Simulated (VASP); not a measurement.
# TiSb2: the relaxed cell at several levels of theory

Aim: relax TiSb2 at several levels of theory and compare the cells. The starting structure is a measured crystal structure from the Crystallography Open Database. The first relaxation on each setting starts from this cell expanded by 3 % in volume.

Method: Kohn-Sham DFT with plane waves and PAW; PBEsol, LDA, PBE, PBEsol + D3(BJ), r2SCAN, PBEsol+U (Ti d 4 eV), LDA+U (Ti d 4 eV) and r2SCAN + rVV10, in VASP 6.6.1.

## (1) Starting point

Symmetry: I4/mcm, No. 140, tetragonal system. The conventional cell has a = 6.653 Å, b = 6.653 Å, c = 5.807 Å, α = 90.00°, β = 90.00°, γ = 90.00°. Sb has 1 Sb at 2.85 Å and 4 Ti at 2.92 Å nearest. Nearest to Ti lie 2 Ti at 2.90 Å and 8 Sb at 2.92 Å. Farther neighbours are not listed.

Structure file:

```cif
data_structure
_symmetry_space_group_name_H-M 'I4/mcm'
_symmetry_Int_Tables_number 140
_cell_length_a 6.6528
_cell_length_b 6.6528
_cell_length_c 5.8071
_cell_angle_alpha 90.000
_cell_angle_beta 90.000
_cell_angle_gamma 90.000
_cell_volume 257.02
loop_
_atom_site_label
_atom_site_type_symbol
_atom_site_symmetry_multiplicity
_atom_site_Wyckoff_symbol
_atom_site_fract_x
_atom_site_fract_y
_atom_site_fract_z
_atom_site_occupancy
Sb1 Sb 8 h 0.15159 0.34841 0.50000 1
Ti1 Ti 4 a 0.00000 0.00000 0.75000 1
```

## (2) Relaxation with PBEsol

PBEsol restores the gradient expansion of exchange and is tuned for the cells of solids. This run starts from the cell of an earlier relaxation, which isn't shown; the restart sets up the plane waves anew.

The input, INCAR:

```
SYSTEM = TiSb2
PREC = Accurate
ENCUT = 450
EDIFF = 1E-06
NELM = 100
ISMEAR = 1
SIGMA = 0.15
LREAL = .FALSE.
ALGO = Normal
GGA = PS
NBANDS = 28
LASPH = .TRUE.
LORBIT = 11
LWAVE = .FALSE.
LCHARG = .FALSE.
KPAR = 8
IBRION = 2
NSW = 50
ISIF = 3
EDIFFG = -0.006
```

The input, POSCAR:

```
TiSb2
1.0
   -3.3183104267      3.3183104267      2.8574531149
    3.3183104267     -3.3183104267      2.8574531149
    3.3183104267      3.3183104267     -2.8574531149
Sb Ti
4 2
Direct
    0.8469121216      0.6530878784      0.5000000000
    0.3469121216      0.8469121216      0.1938242431
    0.1530878784      0.3469121216      0.5000000000
    0.6530878784      0.1530878784      0.8061757569
    0.7500000000      0.7500000000      0.0000000000
    0.2500000000      0.2500000000      0.0000000000
```

The input, KPOINTS:

```
Automatic mesh
0
Gamma
8 8 8
0 0 0
```

Potentials, in the order of the species: Sb and Ti_sv (PBE family, release 64).

Started as:

```
$ mpirun -np 8 vasp_std
```

The program printed:

```text
[banner, memory and clock lines left out]
running    8 mpi-ranks, on    1 nodes
 distrk:  each k-point on    1 cores,    8 groups
 distr:  one band on    1 cores,    1 groups

 POSCAR found type information on POSCAR SbTi
 POSCAR found :  2 types and       6 ions
|                                                                             |
|           W    W    AA    RRRRR   N    N  II  N    N   GGGG   !!!           |
|           W    W   A  A   R    R  NN   N  II  NN   N  G    G  !!!           |
|           W    W  A    A  R    R  N N  N  II  N N  N  G       !!!           |
|           W WW W  AAAAAA  RRRRR   N  N N  II  N  N N  G  GGG   !            |
|           WW  WW  A    A  R   R   N   NN  II  N   NN  G    G                |
|           W    W  A    A  R    R  N    N  II  N    N   GGGG   !!!           |
|                                                                             |
|     For optimal performance we recommend to set                             |
|       NCORE = 2 up to number-of-cores-per-socket                            |
|     NCORE specifies how many cores store one orbital (NPAR=cpu/NCORE).      |
|     This setting can greatly improve the performance of VASP for DFT.       |
|     The default, NCORE=1 might be grossly inefficient on modern             |
|     multi-core architectures or massively parallel machines. Do your        |
|     Unfortunately you need to use the default for GW and RPA                |
|     calculations (for HF NCORE is supported but not extensively tested      |
|     yet).                                                                   |
|                                                                             |

|                                                                             |
|               ----> ADVICE to this user running VASP <----                  |
|                                                                             |
|     You enforced a specific xc type in the INCAR file but a different       |
|     [... a line on the potential file left out ...]
|     I HOPE YOU KNOW WHAT YOU ARE DOING!                                     |
|                                                                             |

 LDA part: xc-table for (Slater+PW92), standard interpolation
 POSCAR, INCAR and KPOINTS ok, starting setup
 FFT: planning ... GRIDC
 FFT: planning ... GRID_SOFT
 FFT: planning ... GRID
 WAVECAR not read
 entering main loop
       N       E                     dE             d eps       ncg     rms          rms(c)
DAV:   1     0.406607884853E+03    0.40661E+03   -0.18191E+04  3312   0.138E+03
DAV:   2     0.117290995199E+02   -0.39488E+03   -0.38630E+03  3500   0.403E+02
DAV:   3    -0.355107903401E+02   -0.47240E+02   -0.46331E+02  5468   0.122E+02
DAV:   4    -0.400311956860E+02   -0.45204E+01   -0.44959E+01  5168   0.326E+01
DAV:   5    -0.402925480107E+02   -0.26135E+00   -0.26124E+00  4816   0.658E+00    0.147E+01
DAV:   6    -0.391202491949E+02    0.11723E+01   -0.35913E+01  4788   0.366E+01    0.816E+00
DAV:   7    -0.378732356749E+02    0.12470E+01   -0.12942E+01  4644   0.212E+01    0.494E+00
DAV:   8    -0.377345629620E+02    0.13867E+00   -0.11156E+00  4228   0.758E+00    0.759E-01
DAV:   9    -0.377334100277E+02    0.11529E-02   -0.59332E-02  4956   0.189E+00    0.486E-01
DAV:  10    -0.377333425169E+02    0.67511E-04   -0.93034E-03  5224   0.816E-01    0.100E-01
DAV:  11    -0.377332064630E+02    0.13605E-03   -0.17176E-03  4596   0.315E-01    0.557E-02
DAV:  12    -0.377331928443E+02    0.13619E-04   -0.16758E-04  4732   0.778E-02    0.613E-03
DAV:  13    -0.377331921092E+02    0.73507E-06   -0.51704E-06  4216   0.171E-02
   1 F= -.37733192E+02 E0= -.37734022E+02  d E =-.377332E+02
 curvature:   0.00 expect dE= 0.000E+00 dE for cont linesearch  0.000E+00
 trial: gam= 0.00000 g(F)=  0.374E-06 g(S)=  0.179E-04 ort = 0.000E+00 (trialstep = 0.100E+01)
 search vector abs. value=  0.183E-04
 bond charge predicted
       N       E                     dE             d eps       ncg     rms          rms(c)
DAV:   1    -0.377332839946E+02   -0.91150E-04   -0.27494E-03  4384   0.544E-01    0.792E-02
DAV:   2    -0.377332368559E+02    0.47139E-04   -0.10061E-03  4628   0.248E-01    0.327E-02
DAV:   3    -0.377332001615E+02    0.36694E-04   -0.28952E-04  5116   0.901E-02    0.200E-02
DAV:   4    -0.377331942800E+02    0.58815E-05   -0.46477E-05  5308   0.512E-02    0.742E-03
DAV:   5    -0.377331954075E+02   -0.11275E-05   -0.58952E-06  3724   0.142E-02    0.485E-03
DAV:   6    -0.377331962644E+02   -0.85691E-06   -0.44267E-07  2272   0.486E-03
   2 F= -.37733196E+02 E0= -.37734022E+02  d E =-.415522E-05
 trial-energy change:   -0.000004  1 .order   -0.000008   -0.000018    0.000003
 step:   0.8490(harm=  0.8490)  dis= 0.00004  next Energy=   -37.733200 (dE=-0.775E-05)
 reached required accuracy - stopping structural energy minimisation
```

Wall time 27 s (8 MPI ranks of Intel Xeon 6975P-C (Granite Rapids), shared host); peak memory 2.9 GiB; 3.4 min of CPU time.

The logs omit lines about the potential files and the build; timing stands in the text.

From OUTCAR (step 2):

```text
ion  position               nearest neighbor table
   1  0.847  0.653  0.500-   3 2.87   5 2.89   5 2.89   6 2.89   6 2.89   3 3.39   3 3.39   4 3.51
                             2 3.51   4 3.51   2 3.51   4 3.56   2 3.56   2 3.56   4 3.56
   2  0.347  0.847  0.194-   4 2.87   5 2.89   6 2.89   6 2.89   5 2.89   4 3.39   4 3.39   1 3.51
                             3 3.51   3 3.51   1 3.51   1 3.56   3 3.56   1 3.56   3 3.56
   3  0.153  0.347  0.500-   1 2.87   6 2.89   6 2.89   5 2.89   5 2.89   1 3.39   1 3.39   4 3.51
                             2 3.51   4 3.51   2 3.51   4 3.56   2 3.56   4 3.56   2 3.56
   4  0.653  0.153  0.806-   2 2.87   6 2.89   5 2.89   5 2.89   6 2.89   2 3.39   2 3.39   1 3.51
                             3 3.51   3 3.51   1 3.51   1 3.56   3 3.56   1 3.56   3 3.56
   5  0.750  0.750  0.000-   6 2.86   6 2.86   2 2.89   4 2.89   4 2.89   2 2.89   1 2.89   1 2.89
                             3 2.89   3 2.89
   6  0.250  0.250  0.000-   5 2.86   5 2.86   2 2.89   4 2.89   4 2.89   2 2.89   3 2.89   3 2.89
                             1 2.89   1 2.89

  LATTYP: Found a body centered tetragonal cell.
 ALAT       =     6.6366208534
 C/A-ratio  =     0.8611168780

 Subroutine GETGRP returns: Found 16 space group operations
 (whereof  8 operations were pure point group operations)

The static configuration has the point symmetry C_4h.
 The point group associated with its full space group is D_4h.

 Found     59 irreducible k-points:

   k-points           NKPTS =     59   k-points in BZ     NKDIM =     59   number of bands    NBANDS=     28

   dimension x,y,z NGX =    40 NGY =   40 NGZ =   40
   dimension x,y,z NGXF=    80 NGYF=   80 NGZF=   80

   ENCUT  =  450.0 eV  33.07 Ry    5.75 a.u.   9.50  9.50  9.50*2*pi/ulx,y,z

   NELECT =      44.0000    total number of electrons

 k-points in reciprocal lattice and weights: Automatic mesh
   0.00000000  0.00000000  0.00000000       0.002
   0.12500000  0.00000000 -0.00000000       0.016
   0.25000000  0.00000000 -0.00000000       0.016
   0.37500000  0.00000000 -0.00000000       0.016
   0.50000000  0.00000000 -0.00000000       0.008
   0.12500000  0.12500000 -0.00000000       0.016
   0.25000000  0.12500000 -0.00000000       0.031
   0.37500000  0.12500000 -0.00000000       0.031
   0.50000000  0.12500000 -0.00000000       0.031
[...]
-0.37500000 -0.37500000  0.37500000       0.004
   0.50000000  0.50000000  0.50000000       0.002

 average (electrostatic) potential at core
       1 -82.5663       2 -82.5663       3 -82.5663       4 -82.5663       5 -70.7663
       6 -70.7663

 E-fermi :   9.9512

 k-point     1 :       0.0000    0.0000    0.0000
  band No.  band energies     occupation
    ...
     18       6.8193      2.00000
     19       6.8193      2.00000
     20       7.4601      2.00000
     21       8.2090      2.00000
     22       9.0057      2.00000
     23      10.2961     -0.00541
     24      10.7359     -0.00000
     25      11.3896     -0.00000
     26      11.3896     -0.00000
     27      11.7838     -0.00000
    ...

 k-point     2 :       0.1250    0.0000   -0.0000
  band No.  band energies     occupation
    ...
     18       7.1881      2.00000
     19       7.1915      2.00000
     20       7.4790      2.00000
     21       8.1875      2.00000
     22       9.0186      2.00000
     23      10.5530     -0.00000
     24      10.7278     -0.00000
     25      11.2895     -0.00000
     26      11.3362     -0.00000
     27      11.8128     -0.00000
    ...

 k-point     3 :       0.2500    0.0000   -0.0000
  band No.  band energies     occupation
    ...
     18       7.5668      2.00000
     19       7.8034      2.00000
     20       8.0918      2.00000
     21       8.6290      2.00000
     22       9.1122      2.00000
     23      10.6445     -0.00000
     24      10.7934     -0.00000
     25      11.0811     -0.00000
     26      11.1122     -0.00000
     27      11.8343     -0.00000
    ...

  Total        0.0228686      0.0228686      0.0022786      0.0000000      0.0000000      0.0000000
  in kB        0.2912629      0.2912629      0.0290212      0.0000000      0.0000000      0.0000000
  external PRESSURE =       0.2038490 kB  Pullay stress =       0.0000000 kB

  energy-cutoff  :      450.00
  volume of cell :      125.80
      direct lattice vectors                 reciprocal lattice vectors
    -3.318128658  3.318128658  2.856392309     0.000000000  0.150687346  0.175045983
     3.318128658 -3.318128658  2.856392309     0.150687346  0.000000000  0.175045983
     3.318128658  3.318128658 -2.856392309     0.150687346  0.150687346  0.000000000

 POSITION                                       TOTAL-FORCE (eV/Angst)
 -----------------------------------------------------------------------------------
      1.01588      2.30225      2.85639        -0.000272      0.000272      0.000000
      2.30225     -1.01588      2.85639         0.000272      0.000272     -0.000000
      2.30225      1.01588      0.00000         0.000272     -0.000272      0.000000
      1.01588      4.33401     -0.00000        -0.000272     -0.000272      0.000000
      3.31813      3.31813      1.42820        -0.000000     -0.000000      0.000000
      0.00000      0.00000      1.42820        -0.000000      0.000000      0.000000
 -----------------------------------------------------------------------------------
    total drift:                               -0.000000     -0.000000      0.000000

  FREE ENERGIE OF THE ION-ELECTRON SYSTEM (eV)
  ---------------------------------------------------
  free  energy   TOTEN  =       -37.7331962644 eV

  energy  without entropy=      -37.7356742472  energy(sigma->0) =      -37.73402226

 reached required accuracy - stopping structural energy minimisation

 total charge
# of ion       s       p       d       tot
------------------------------------------
    1        1.155   1.259   0.049   2.463
    2        1.155   1.259   0.049   2.463
    3        1.155   1.259   0.049   2.463
    4        1.155   1.259   0.049   2.463
    5        2.161   6.106   2.024  10.292
    6        2.161   6.106   2.024  10.292
--------------------------------------------------
tot          8.943  17.250   4.244  30.437

[... 3 further parts left out ...]
```

The PAW data sets were made with PBE, which is usual practice but a small mismatch for other functionals. The run keeps the 16 symmetry operations of its start, so it cannot find a distortion of lower symmetry.

With PBEsol the relaxed cell holds 20.966 Å³ an atom, -2.11 % against the measured cell, with a = 6.636 Å and c = 5.713 Å.

## (3) Relaxation with LDA

LDA, the lowest rung, knows the local density alone. This run starts from the cell of an earlier relaxation, which isn't shown; the restart sets up the plane waves anew.

Edit INCAR of step 2 so:

```diff
@@ -9,3 +9,3 @@
 ALGO = Normal
-GGA = PS
+GGA = CA
 NBANDS = 28
```

The input, POSCAR:

```
TiSb2
1.0
   -3.2922782758      3.2922782758      2.8376960854
    3.2922782758     -3.2922782758      2.8376960854
    3.2922782758      3.2922782758     -2.8376960854
Sb Ti
4 2
Direct
    0.8465787357      0.6534212643      0.5000000000
    0.3465787357      0.8465787357      0.1931574714
    0.1534212643      0.3465787357      0.5000000000
    0.6534212643      0.1534212643      0.8068425286
    0.7500000000      0.7500000000      0.0000000000
    0.2500000000      0.2500000000      0.0000000000
```

KPOINTS is that of step 2.

PAW data sets: Sb and Ti_sv (LDA family, release 64).

Started as:

```
$ mpirun -np 8 vasp_std
```

The program printed:

```text
[banner, memory and clock lines left out]
running    8 mpi-ranks, on    1 nodes
[...]
[... a notice as in an earlier step ...]

 LDA part: xc-table for (Slater(with rela. corr.)+CA(PZ))
 , standard interpolation
 POSCAR, INCAR and KPOINTS ok, starting setup
[...]
entering main loop
       N       E                     dE             d eps       ncg     rms          rms(c)
DAV:   1     0.410662213633E+03    0.41066E+03   -0.17937E+04  3328   0.137E+03
DAV:   2     0.108946270617E+02   -0.39977E+03   -0.39065E+03  3568   0.401E+02
DAV:   3    -0.369607719938E+02   -0.47855E+02   -0.47008E+02  5460   0.122E+02
DAV:   4    -0.413090508207E+02   -0.43483E+01   -0.43241E+01  5168   0.322E+01
[...]
DAV:  11    -0.392693724286E+02    0.51356E-04   -0.89295E-04  4468   0.241E-01    0.563E-02
DAV:  12    -0.392693656544E+02    0.67742E-05   -0.12078E-04  4988   0.684E-02    0.530E-03
DAV:  13    -0.392693658454E+02   -0.19101E-06   -0.32683E-06  3632   0.141E-02
   1 F= -.39269366E+02 E0= -.39270164E+02  d E =-.392694E+02
[...]
N       E                     dE             d eps       ncg     rms          rms(c)
DAV:   1    -0.392695552422E+02   -0.18959E-03   -0.46036E-03  5020   0.682E-01    0.117E-01
DAV:   2    -0.392694765311E+02    0.78711E-04   -0.26994E-03  5200   0.375E-01    0.543E-02
DAV:   3    -0.392693732459E+02    0.10329E-03   -0.77411E-04  4752   0.153E-01    0.247E-02
DAV:   4    -0.392693633462E+02    0.98997E-05   -0.61301E-05  4928   0.583E-02    0.635E-03
DAV:   5    -0.392693652426E+02   -0.18964E-05   -0.13292E-05  4480   0.154E-02    0.595E-03
DAV:   6    -0.392693658851E+02   -0.64246E-06   -0.63002E-07  2368   0.502E-03
   2 F= -.39269366E+02 E0= -.39270160E+02  d E =-.396626E-07
 trial-energy change:   -0.000000  1 .order   -0.000007   -0.000024    0.000009
 step:   0.4009(harm=  0.7288)  dis= 0.00003  next Energy=   -39.269370 (dE=-0.428E-05)
 reached required accuracy - stopping structural energy minimisation
```

The job ended after 25 s (8 MPI ranks; peak memory 2.5 GiB; 3.2 min of CPU time).

From OUTCAR (step 3):

```text
  Total        0.0236694      0.0236694      0.0037847      0.0000000      0.0000000      0.0000000
  in kB        0.3084438      0.3084438      0.0493197      0.0000000      0.0000000      0.0000000
  external PRESSURE =       0.2220691 kB  Pullay stress =       0.0000000 kB

 POSITION                                       TOTAL-FORCE (eV/Angst)
 -----------------------------------------------------------------------------------
      1.00997      2.28178      2.83667        -0.000271      0.000271     -0.000000
      2.28178     -1.00997      2.83667         0.000271      0.000271     -0.000000
      2.28178      1.00997      0.00000         0.000271     -0.000271     -0.000000
      1.00997      4.30172      0.00000        -0.000271     -0.000271      0.000000
      0.00000      0.00000      4.25501        -0.000000     -0.000000     -0.000000
      3.29175      3.29175     -1.41834        -0.000000     -0.000000     -0.000000
 -----------------------------------------------------------------------------------
    total drift:                               -0.000000     -0.000000      0.000000

  FREE ENERGIE OF THE ION-ELECTRON SYSTEM (eV)
  ---------------------------------------------------
  free  energy   TOTEN  =       -39.2693658851 eV

  energy  without entropy=      -39.2717488480  energy(sigma->0) =      -39.27016021

[... 2 parts as in an earlier step ...]

[... 2 further parts left out ...]
[key lines of the parts left out:]
E-fermi :  10.2707
```

With LDA the relaxed cell holds 20.491 Å³ an atom, -4.33 % against the measured cell, with a = 6.583 Å and c = 5.673 Å. That is -2.26 % from PBEsol.

(Continued in part 2 of 3.)

[Lines on the potential files, build, host, timing and source positions are cut from VASP's logs without a mark.]

[Logs are printed without paths, hosts, clocks, repeated set-up lines and the standing remarks that a program may print on its own settings, such as how far it seeks lower states.]

[Hosts, paths, dates, database ids (printed as entryN), source tags and the programs' standing remarks are cut or masked in the printed files.]
